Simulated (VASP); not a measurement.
# ZnNi (Pm-3m) in VASP: notebook

Runs on ZnNi. Level: r2SCAN. Tasks: single point.

Program: VASP 6.6.1. These are calculated values, not measurements. Logs are shortened: lines on timing, memory, paths and dates and some standing lists are left out, and cuts for length are marked.

### 1 The cell of the first run

Symmetry: Pm-3m, No. 221, cubic system. Conventional cell: a = 2.908 Å, b = 2.908 Å, c = 2.908 Å, α = 90.00°, β = 90.00°, γ = 90.00°. Within 3.3 Å of Zn (site symmetry m-3m) lie 8 Ni at 2.52 Å and 6 Zn at 2.91 Å. Ni (site symmetry m-3m) has 8 Zn at 2.52 Å and 6 Ni at 2.91 Å within 3.3 Å.

### 2 Single point, r2SCAN

Contents of POSCAR:

```
ZnNi
1.0
    2.9083000000      0.0000000000      0.0000000000
    0.0000000000      2.9083000000      0.0000000000
    0.0000000000      0.0000000000      5.8166000000
Zn Ni
2 2
Direct
    0.5000000000      0.5000000000      0.2500000000
    0.5000000000      0.5000000000      0.7500000000
    0.0000000000      0.0000000000      0.0000000000
    0.0000000000      0.0000000000      0.5000000000
```

Contents of INCAR.step1:

```
ALGO = Normal
EDIFF = 1E-4
ENCUT = 520
GGA = PE
ISMEAR = -1
LASPH = T
LCHARG = F
LREAL = F
LWAVE = T
NBANDS = 30
NELM = 80
PREC = Accurate
SIGMA = 0.1
```

Contents of INCAR.step2:

```
ALGO = Normal
EDIFF = 1E-7
ENCUT = 520
ISIF = 2
ISMEAR = -1
ISTART = 1
LASPH = T
LCHARG = F
LMIXTAU = T
LREAL = F
LWAVE = F
METAGGA = R2SCAN
NBANDS = 30
NELM = 80
PREC = Accurate
SIGMA = 0.1
```

Contents of KPOINTS:

```
k-points
0
Gamma
  10 10 5
```

Potentials or basis: VASP PAW PBE potentials, release 64 (Zn, Ni).

Run with:

```console
$ cat potpaw_PBE.64/Zn/POTCAR potpaw_PBE.64/Ni/POTCAR > POTCAR
$ cp INCAR.step1 INCAR
$ mpirun -np 1 vasp_std > vasp.out
$ cp INCAR.step2 INCAR
$ mpirun -np 1 vasp_std > vasp.out
```

OUTCAR:

```text
EDIFF = 1E-7
   ENCUT = 520
   ISIF = 2
   ISMEAR = -1
   ISTART = 1
   LASPH = T
   LREAL = F
   METAGGA = R2SCAN
   NELM = 80
   PREC = Accurate

 ion  position               nearest neighbor table
   1  0.500  0.500  0.250-   3 2.52   4 2.52   3 2.52   4 2.52   3 2.52   4 2.52   3 2.52   4 2.52
                             2 2.91   2 2.91
   2  0.500  0.500  0.750-   3 2.52   4 2.52   3 2.52   4 2.52   3 2.52   4 2.52   3 2.52   4 2.52
                             1 2.91   1 2.91
   3  0.000  0.000  0.000-   1 2.52   2 2.52   1 2.52   2 2.52   1 2.52   2 2.52   1 2.52   2 2.52
                             4 2.91   4 2.91
   4  0.000  0.000  0.500-   1 2.52   2 2.52   1 2.52   2 2.52   1 2.52   2 2.52   1 2.52   2 2.52
                             3 2.91   3 2.91

  LATTYP: Found a simple tetragonal cell.
 ALAT       =     2.9083000000
 C/A-ratio  =     2.0000000000

  Lattice vectors:

 A1 = (   2.9083000000,   0.0000000000,   0.0000000000)
 A2 = (   0.0000000000,   2.9083000000,   0.0000000000)
 A3 = (   0.0000000000,   0.0000000000,   5.8166000000)

Analysis of symmetry for initial positions (statically):
=====================================================================
 Subroutine PRICEL returns following result:

  LATTYP: Found a simple cubic cell.
 ALAT       =     2.9083000000

  Lattice vectors:

 A1 = (   2.9083000000,   0.0000000000,   0.0000000000)
 A2 = (   0.0000000000,   2.9083000000,   0.0000000000)
 A3 = (   0.0000000000,   0.0000000000,   2.9083000000)

   2 primitive cells build up your supercell.

 Routine SETGRP: Setting up the symmetry group for a
 simple tetragonal supercell.

 Subroutine GETGRP returns: Found 16 space group operations
 (whereof 16 operations were pure point group operations)
 out of a pool of 16 trial point group operations.

The static configuration has the point symmetry D_4h.

Analysis of symmetry for dynamics (positions and initial velocities):
=====================================================================
 Subroutine PRICEL returns following result:

  LATTYP: Found a simple cubic cell.
 ALAT       =     2.9083000000

  Lattice vectors:

 A1 = (   2.9083000000,   0.0000000000,   0.0000000000)
 A2 = (   0.0000000000,   2.9083000000,   0.0000000000)
 A3 = (   0.0000000000,   0.0000000000,   2.9083000000)

   2 primitive cells build up your supercell.

 Routine SETGRP: Setting up the symmetry group for a
 simple tetragonal supercell.

 Subroutine GETGRP returns: Found 16 space group operations
 (whereof 16 operations were pure point group operations)
 out of a pool of 16 trial point group operations.

The dynamic configuration has the point symmetry D_4h.

 Subroutine INISYM returns: Found 16 space group operations
 (whereof 16 operations are pure point group operations),
 and found     2 'primitive' translations

----------------------------------------------------------------------------------------

                                     Primitive cell

  volume of cell :      24.5990

  direct lattice vectors                    reciprocal lattice vectors
     2.908300000  0.000000000  0.000000000     0.343843482  0.000000000  0.000000000
     0.000000000  2.908300000  0.000000000     0.000000000  0.343843482  0.000000000
     0.000000000  0.000000000  2.908300000     0.000000000  0.000000000  0.343843482

  length of vectors
     2.908300000  2.908300000  2.908300000     0.343843482  0.343843482  0.343843482

  position of ions in fractional coordinates (direct lattice)
     0.500000000  0.500000000  0.500000000
     0.000000000  0.000000000  0.000000000

  ion indices of the primitive-cell ions
   primitive index   ion index
                 1           1
                 2           3

----------------------------------------------------------------------------------------

 KPOINTS: k-points

Automatic generation of k-mesh.
 Grid dimensions read from file:
 generate k-points for:   10   10    5

 Generating k-lattice:

  Cartesian coordinates                     Fractional coordinates (reciprocal lattice)
     0.034384348  0.000000000  0.000000000     0.100000000  0.000000000  0.000000000
     0.000000000  0.034384348  0.000000000     0.000000000  0.100000000  0.000000000
     0.000000000  0.000000000  0.034384348     0.000000000  0.000000000  0.200000000

  Length of vectors
     0.034384348  0.034384348  0.034384348

  Shift w.r.t. Gamma in fractional coordinates (k-lattice)
     0.000000000  0.000000000  0.000000000

 Subroutine IBZKPT returns following result:
 ===========================================

 Found     63 irreducible k-points:

 Following reciprocal coordinates:
            Coordinates               Weight
  0.000000  0.000000  0.000000      1.000000
  0.100000  0.000000  0.000000      4.000000
  0.200000  0.000000  0.000000      4.000000
  0.300000  0.000000  0.000000      4.000000
  0.400000  0.000000  0.000000      4.000000
  0.500000  0.000000  0.000000      2.000000
[... 16 lines left out ...]
  0.100000  0.000000  0.200000      8.000000
  0.200000  0.000000  0.200000      8.000000
 [... further k-points ...]
   k-points           NKPTS =     63   k-points in BZ     NKDIM =     63   number of bands    NBANDS=     30
   number of dos      NEDOS =    301   number of ions     NIONS =      4
   total plane-waves  NPLWV =  27648
   dimension x,y,z NGX =    24 NGY =   24 NGZ =   48
   dimension x,y,z NGXF=    48 NGYF=   48 NGZF=   96
   ions per type =               2   2
   NGX,Y,Z   is equivalent  to a cutoff of  13.72, 13.72, 13.72 a.u.
   NGXF,Y,Z  is equivalent  to a cutoff of  27.44, 27.44, 27.44 a.u.
 SYSTEM =  unknown system
   PREC   = accura    normal or accurate (medium, high low for compatibility)
   ISTART =      1    job   : 0-new  1-cont  2-samecut
   ICHARG =      0    charge: 1-file 2-atom 10-const
   ISPIN  =      1    spin polarized calculation?
   LNONCOLLINEAR =      F non collinear calculations
   LSORBIT =      F    spin-orbit coupling
   LASPH  =      T    aspherical Exc in radial PAW
   ENCUT  =  520.0 eV  38.22 Ry    6.18 a.u.   5.41  5.41 10.82*2*pi/ulx,y,z
   NELM   =     80;   NELMIN=  2; NELMDL=  0     # of ELM steps
   EDIFF  = 0.1E-06   stopping-criterion for ELM
   LREAL  =      F    real-space projection
   EDIFFG = 0.1E-05   stopping-criterion for IOM
   NSW    =      0    number of steps for IOM
   IBRION =     -1    ionic relax: 0-MD 1-quasi-New 2-CG
   NFREE  =      0    steps in history (QN), initial steepest desc. (CG)
   ISIF   =      2    stress and relaxation
   ISYM   =      2    0-nonsym 1-usesym 2-fastsym
   POTIM  = 0.5000    time-step for ionic-motion
   TEBEG  =    0.0;   TEEND  =   0.0 temperature during run
   PSTRESS=    0.0 pullay stress
   NELECT =      44.0000    total number of electrons
   NUPDOWN=      -1.0000    fix difference up-down
   EMIN   =  10.00;   EMAX   =-10.00  energy-range for DOS
   EFERMI =   0.00;   METHOD = LEGACY
   ISMEAR =    -1;   SIGMA  =   0.10  broadening in eV -4-tet -1-fermi 0-gaus
   EFERMI_NEDOS =   21; number of points for ismear=-14 and -15
   IALGO  =     38    algorithm
   IMIX   =      4    mixing-type and parameters
     AMIX     =   0.40;   BMIX     =  1.00
     AMIX_MAG =   1.60;   BMIX_MAG =  1.00
  volume/ion in A,a.u.               =      12.30        83.00
  Fermi-wavevector in a.u.,A,eV,Ry     =   1.577284  2.980634 33.848905  2.487824
  Thomas-Fermi vector in A             =   2.677989
   LORBIT       =      0    0 simple, 1 ext, 2 COOP (PROOUT), +10 PAW based schemes
   METAGGA = R2SCAN    functional components
   LHFCALC =     F    Hartree Fock is set to
   AEXX    =    0.0000 exact exchange contribution
   IVDW    =     0    specifies the selected vdW correction
   LEPSILON=     F    determine dielectric tensor
   LRPA    =     F    only Hartree local field effects (RPA)
 non-spin polarized calculation
  energy-cutoff  :      520.00
  volume of cell :       49.20
 maximum number of plane-waves:      1346
 NGX is ok and might be reduce to    24
   NGX = 11   NGY = 11   NGZ = 21

 number of electron      43.9999996 magnetization

 Free energy of the ion-electron system (eV)
  ---------------------------------------------------
  ext. energy  EPLUGINS =         0.00000000
  ---------------------------------------------------
  free energy    TOTEN  =       -42.64922384 eV

  energy without entropy =      -42.59093928  energy(sigma->0) =      -42.62008156

 E-fermi :   5.7294     XC(G=0): -13.7441

 val. band max:        5.6615479643   @ k =   0.3000   0.1000   0.0000
 cond. band min:       5.7635743945   @ k =   0.5000   0.2000   0.4000
 fundamental gap:      0.1020264302
 Fermi energy:         5.7294176322

 k-point     1 :       0.0000    0.0000    0.0000
  band No.  band energies     occupation
      1      -4.5886      2.00000
      2      -2.0920      2.00000
      3      -2.0825      2.00000
      4      -2.0825      2.00000
      5      -1.8441      2.00000
      6      -1.4829      2.00000
[... 22 lines left out ...]
     29      19.2525      0.00000
     30      19.2525      0.00000

 k-point     2 :       0.1000    0.0000    0.0000
  band No.  band energies     occupation
      1      -4.3944      2.00000
      2      -2.0605      2.00000
      3      -2.0399      2.00000
      4      -2.0236      2.00000
      5      -1.8093      2.00000
      6      -1.6116      2.00000
[... 22 lines left out ...]
     29      18.5703      0.00000
     30      19.3879      0.00000

 k-point     3 :       0.2000    0.0000    0.0000
  band No.  band energies     occupation
      1      -3.8281      2.00000
      2      -2.0020      2.00000
      3      -1.9505      2.00000
      4      -1.9148      2.00000
      5      -1.8510      2.00000
      6      -1.6138      2.00000
[... 22 lines left out ...]
     29      18.8332      0.00000
     30      19.7840      0.00000

 k-point     4 :       0.3000    0.0000    0.0000
  band No.  band energies     occupation
      1      -2.9793      2.00000
      2      -2.0622      2.00000
      3      -1.9383      2.00000
      4      -1.9284      2.00000
      5      -1.6735      2.00000
      6      -1.5448      2.00000
[... 22 lines left out ...]
     29      19.2795      0.00000
     30      20.3954      0.00000

 k-point     5 :       0.4000    0.0000    0.0000
  band No.  band energies     occupation
      1      -2.2697      2.00000
      2      -2.1998      2.00000
      3      -1.9397      2.00000
      4      -1.8676      2.00000
      5      -1.5686      2.00000
      6      -1.5458      2.00000
[... 22 lines left out ...]
     29      19.8744      0.00000
     30      21.0732      0.00000
[... 526 lines left out ...]
     29      11.7430      0.00000
     30      11.7430      0.00000

 k-point    22 :       0.0000    0.0000    0.2000
  band No.  band energies     occupation
      1      -4.3944      2.00000
      2      -2.2697      2.00000
      3      -2.0605      2.00000
      4      -2.0399      2.00000
      5      -1.8676      2.00000
      6      -1.4655      2.00000
[... 22 lines left out ...]
     29      18.5703      0.00000
     30      19.4396      0.00000

 k-point    23 :       0.1000    0.0000    0.2000
  band No.  band energies     occupation
      1      -4.2024      2.00000
      2      -2.1838      2.00000
      3      -2.0302      2.00000
      4      -2.0070      2.00000
      5      -1.8382      2.00000
      6      -1.5973      2.00000
[... 22 lines left out ...]
     29      19.0443      0.00000
     30      19.3358      0.00000

 k-point    24 :       0.2000    0.0000    0.2000
  band No.  band energies     occupation
      1      -3.6454      2.00000
      2      -2.0596      2.00000
      3      -1.9717      2.00000
      4      -1.8875      2.00000
      5      -1.8373      2.00000
      6      -1.6197      2.00000
[... 22 lines left out ...]
     29      18.3509      0.00000
     30      19.3816      0.00000

 [... further k-points ...]
[... 5 lines left out ...]
  --------------------------------------------------------------------------------------
  -------------------------------------------------------------------------------------
  Total       -2.5848882     -2.5848882     -2.5848856      0.0000000      0.0000000      0.0000000
  in kB      -84.1791884    -84.1791884    -84.1791043      0.0000000      0.0000000      0.0000000
  external PRESSURE =     -84.1791604 kB  Pullay stress =       0.0000000 kB

 VOLUME and BASIS-vectors are now :
 -----------------------------------------------------------------------------
  energy-cutoff  :      520.00
  volume of cell :       49.20
      direct lattice vectors                 reciprocal lattice vectors
     2.908300000  0.000000000  0.000000000     0.343843482  0.000000000  0.000000000
     0.000000000  2.908300000  0.000000000     0.000000000  0.343843482  0.000000000
     0.000000000  0.000000000  5.816600000     0.000000000  0.000000000  0.171921741

 POSITION                                       TOTAL-FORCE (eV/Angst)
 -----------------------------------------------------------------------------------
      1.45415      1.45415      1.45415        -0.000000     -0.000000     -0.000000
      1.45415      1.45415      4.36245        -0.000000     -0.000000     -0.000000
      0.00000      0.00000      0.00000         0.000000      0.000000     -0.000000
      0.00000      0.00000      2.90830         0.000000      0.000000      0.000000
 -----------------------------------------------------------------------------------
    total drift:                                0.000000     -0.000000     -0.000000

  FREE ENERGIE OF THE ION-ELECTRON SYSTEM (eV)
  ---------------------------------------------------
  free  energy   TOTEN  =       -42.6492238350 eV

  energy  without entropy=      -42.5909392850  energy(sigma->0) =      -42.62008156
```

It took 7.7 min on 1 thread of Oxide Virtual Turin-like, shared host; peak memory 0.19 GiB.

What came out:

```yaml
Free_energy: -42.6492 eV
Pressure: -8.4 GPa
Band_gap_on_the_k_mesh: zero (band 22 reaches 6.54 eV, above the bottom of band 23 at 5.13 eV)
```

Caveat: the PAW data sets were made with another functional, which shifts forces and pressure a little. Spin polarisation is off, so any magnetic state and its effect on volume and gap are missing.

### 3 Single point, r2SCAN, collinear spin, ferromagnetic start

POSCAR is that of step 2.

Contents of INCAR.step1:

```
SYSTEM = ZnNi
ALGO = Normal
EDIFF = 1E-4
ENCUT = 520
GGA = PE
ISMEAR = -1
ISPIN = 2
LASPH = .TRUE.
LCHARG = .FALSE.
LMAXMIX = 4
LREAL = .FALSE.
LWAVE = .TRUE.
MAGMOM = 0 0 1.2 1.2
NBANDS = 34
NELM = 150
PREC = Accurate
SIGMA = 0.1
```

Contents of INCAR.step2:

```
SYSTEM = ZnNi
ALGO = Normal
EDIFF = 1E-6
ENCUT = 520
ISIF = 2
ISMEAR = -1
ISPIN = 2
ISTART = 1
LASPH = .TRUE.
LCHARG = .FALSE.
LMAXMIX = 4
LMIXTAU = .TRUE.
LORBIT = 11
LREAL = .FALSE.
LWAVE = .FALSE.
MAGMOM = 0 0 1.2 1.2
METAGGA = R2SCAN
NBANDS = 34
NELM = 150
PREC = Accurate
SIGMA = 0.1
```

Contents of KPOINTS:

```
k-points
0
G
  10 10 5
  0 0 0
```

Potentials or basis: VASP PAW PBE potentials, release 64 (Zn, Ni).

Run with:

```console
$ cat potpaw_PBE.64/Zn/POTCAR potpaw_PBE.64/Ni/POTCAR > POTCAR
$ cp INCAR.step1 INCAR
$ mpirun -np 1 vasp_std > vasp.out
$ cp INCAR.step2 INCAR
$ mpirun -np 1 vasp_std > vasp.out
```

OUTCAR:

```text
SYSTEM = ZnNi
   EDIFF = 1E-6
   ENCUT = 520
   ISIF = 2
   ISMEAR = -1
   ISPIN = 2
   ISTART = 1
   LASPH = .TRUE.
   LORBIT = 11
   LREAL = .FALSE.
   METAGGA = R2SCAN
   NELM = 150
   PREC = Accurate

 ion  position               nearest neighbor table
   1  0.500  0.500  0.250-   3 2.52   4 2.52   3 2.52   4 2.52   3 2.52   4 2.52   3 2.52   4 2.52
                             2 2.91   2 2.91
   2  0.500  0.500  0.750-   3 2.52   4 2.52   3 2.52   4 2.52   3 2.52   4 2.52   3 2.52   4 2.52
                             1 2.91   1 2.91
   3  0.000  0.000  0.000-   1 2.52   2 2.52   1 2.52   2 2.52   1 2.52   2 2.52   1 2.52   2 2.52
                             4 2.91   4 2.91
   4  0.000  0.000  0.500-   1 2.52   2 2.52   1 2.52   2 2.52   1 2.52   2 2.52   1 2.52   2 2.52
                             3 2.91   3 2.91

  LATTYP: Found a simple tetragonal cell.
 ALAT       =     2.9083000000
 C/A-ratio  =     2.0000000000

  Lattice vectors:

 A1 = (   2.9083000000,   0.0000000000,   0.0000000000)
 A2 = (   0.0000000000,   2.9083000000,   0.0000000000)
[... 1128 lines left out ...]
      6      -1.4829      1.00000
[... 877 lines left out ...]
     33      22.6991      0.00000
     34      23.8073      0.00000

 [... further k-points ...]
[... 5 lines left out ...]
  --------------------------------------------------------------------------------------
  -------------------------------------------------------------------------------------
  Total       -2.5865527     -2.5865527     -2.5865624      0.0000000      0.0000000      0.0000000
  in kB      -84.2333956    -84.2333956    -84.2337101      0.0000000      0.0000000      0.0000000
  external PRESSURE =     -84.2335004 kB  Pullay stress =       0.0000000 kB

 VOLUME and BASIS-vectors are now :
 -----------------------------------------------------------------------------
  energy-cutoff  :      520.00
  volume of cell :       49.20
      direct lattice vectors                 reciprocal lattice vectors
     2.908300000  0.000000000  0.000000000     0.343843482  0.000000000  0.000000000
     0.000000000  2.908300000  0.000000000     0.000000000  0.343843482  0.000000000
     0.000000000  0.000000000  5.816600000     0.000000000  0.000000000  0.171921741

 POSITION                                       TOTAL-FORCE (eV/Angst)
 -----------------------------------------------------------------------------------
      1.45415      1.45415      1.45415        -0.000000      0.000000     -0.000000
      1.45415      1.45415      4.36245         0.000000      0.000000      0.000000
      0.00000      0.00000      0.00000        -0.000000      0.000000      0.000000
      0.00000      0.00000      2.90830        -0.000000     -0.000000      0.000000
 -----------------------------------------------------------------------------------
    total drift:                                0.000000     -0.000000     -0.000000

  FREE ENERGIE OF THE ION-ELECTRON SYSTEM (eV)
  ---------------------------------------------------
  free  energy   TOTEN  =       -42.6492233063 eV

  energy  without entropy=      -42.5909378822  energy(sigma->0) =      -42.62008059

 total charge

# of ion       s       p       d       tot
------------------------------------------
    1        0.591   0.540   9.758  10.888
    2        0.591   0.540   9.758  10.888
    3        0.422   0.420   8.442   9.284
    4        0.422   0.420   8.442   9.284
--------------------------------------------------
tot          2.024   1.920  36.400  40.344

 magnetization (x)

# of ion       s       p       d       tot
------------------------------------------
    1        0.000   0.000   0.000   0.000
    2        0.000   0.000   0.000   0.000
    3       -0.000   0.000  -0.001  -0.001
    4       -0.000   0.000  -0.001  -0.001
--------------------------------------------------
tot         -0.000   0.000  -0.002  -0.002
```

Run time: 17 min. Hardware: 1 thread of Oxide Virtual Turin-like, shared host; peak memory 0.26 GiB.

Results:

- Free energy: -42.6492 eV
- Pressure: -8.4 GPa
- Band gap on the k mesh: zero (filled and empty bands overlap)
- Net moment: 0.00 μB per cell
- Valence electrons inside the program's atomic spheres: Zn 10.89; Ni 9.28

Levels at points of the mesh, in eV from the Fermi level:
Spin up:
```
           k point  band 18  band 19  band 20  band 21  band 22  band 23  band 24  band 25  band 26  band 27
(0.00, 0.00, 0.00)    -1.73    -1.05    -0.98    -0.98    -0.98    -0.12     7.57     7.57     7.57    12.75
(0.50, 0.00, 0.00)    -1.40    -1.40    -1.24    -1.24    -1.05    -0.59    -0.12     3.49     3.88    13.52
(0.50, 0.50, 0.00)    -1.24    -1.24    -0.59    -0.57    -0.57     3.49     3.88     5.13     5.47     5.47
```
Spin down:
```csv
k point,band 18,band 19,band 20,band 21,band 22,band 23,band 24,band 25,band 26,band 27
"(0.00, 0.00, 0.00)",-1.73,-1.05,-0.98,-0.98,-0.98,-0.12,7.57,7.57,7.57,12.75
"(0.50, 0.00, 0.00)",-1.40,-1.40,-1.24,-1.24,-1.05,-0.60,-0.12,3.49,3.88,13.52
"(0.50, 0.50, 0.00)",-1.24,-1.24,-0.60,-0.57,-0.57,3.49,3.88,5.13,5.47,5.47
```

Caveat: the PAW data sets were made with another functional, which shifts forces and pressure a little.
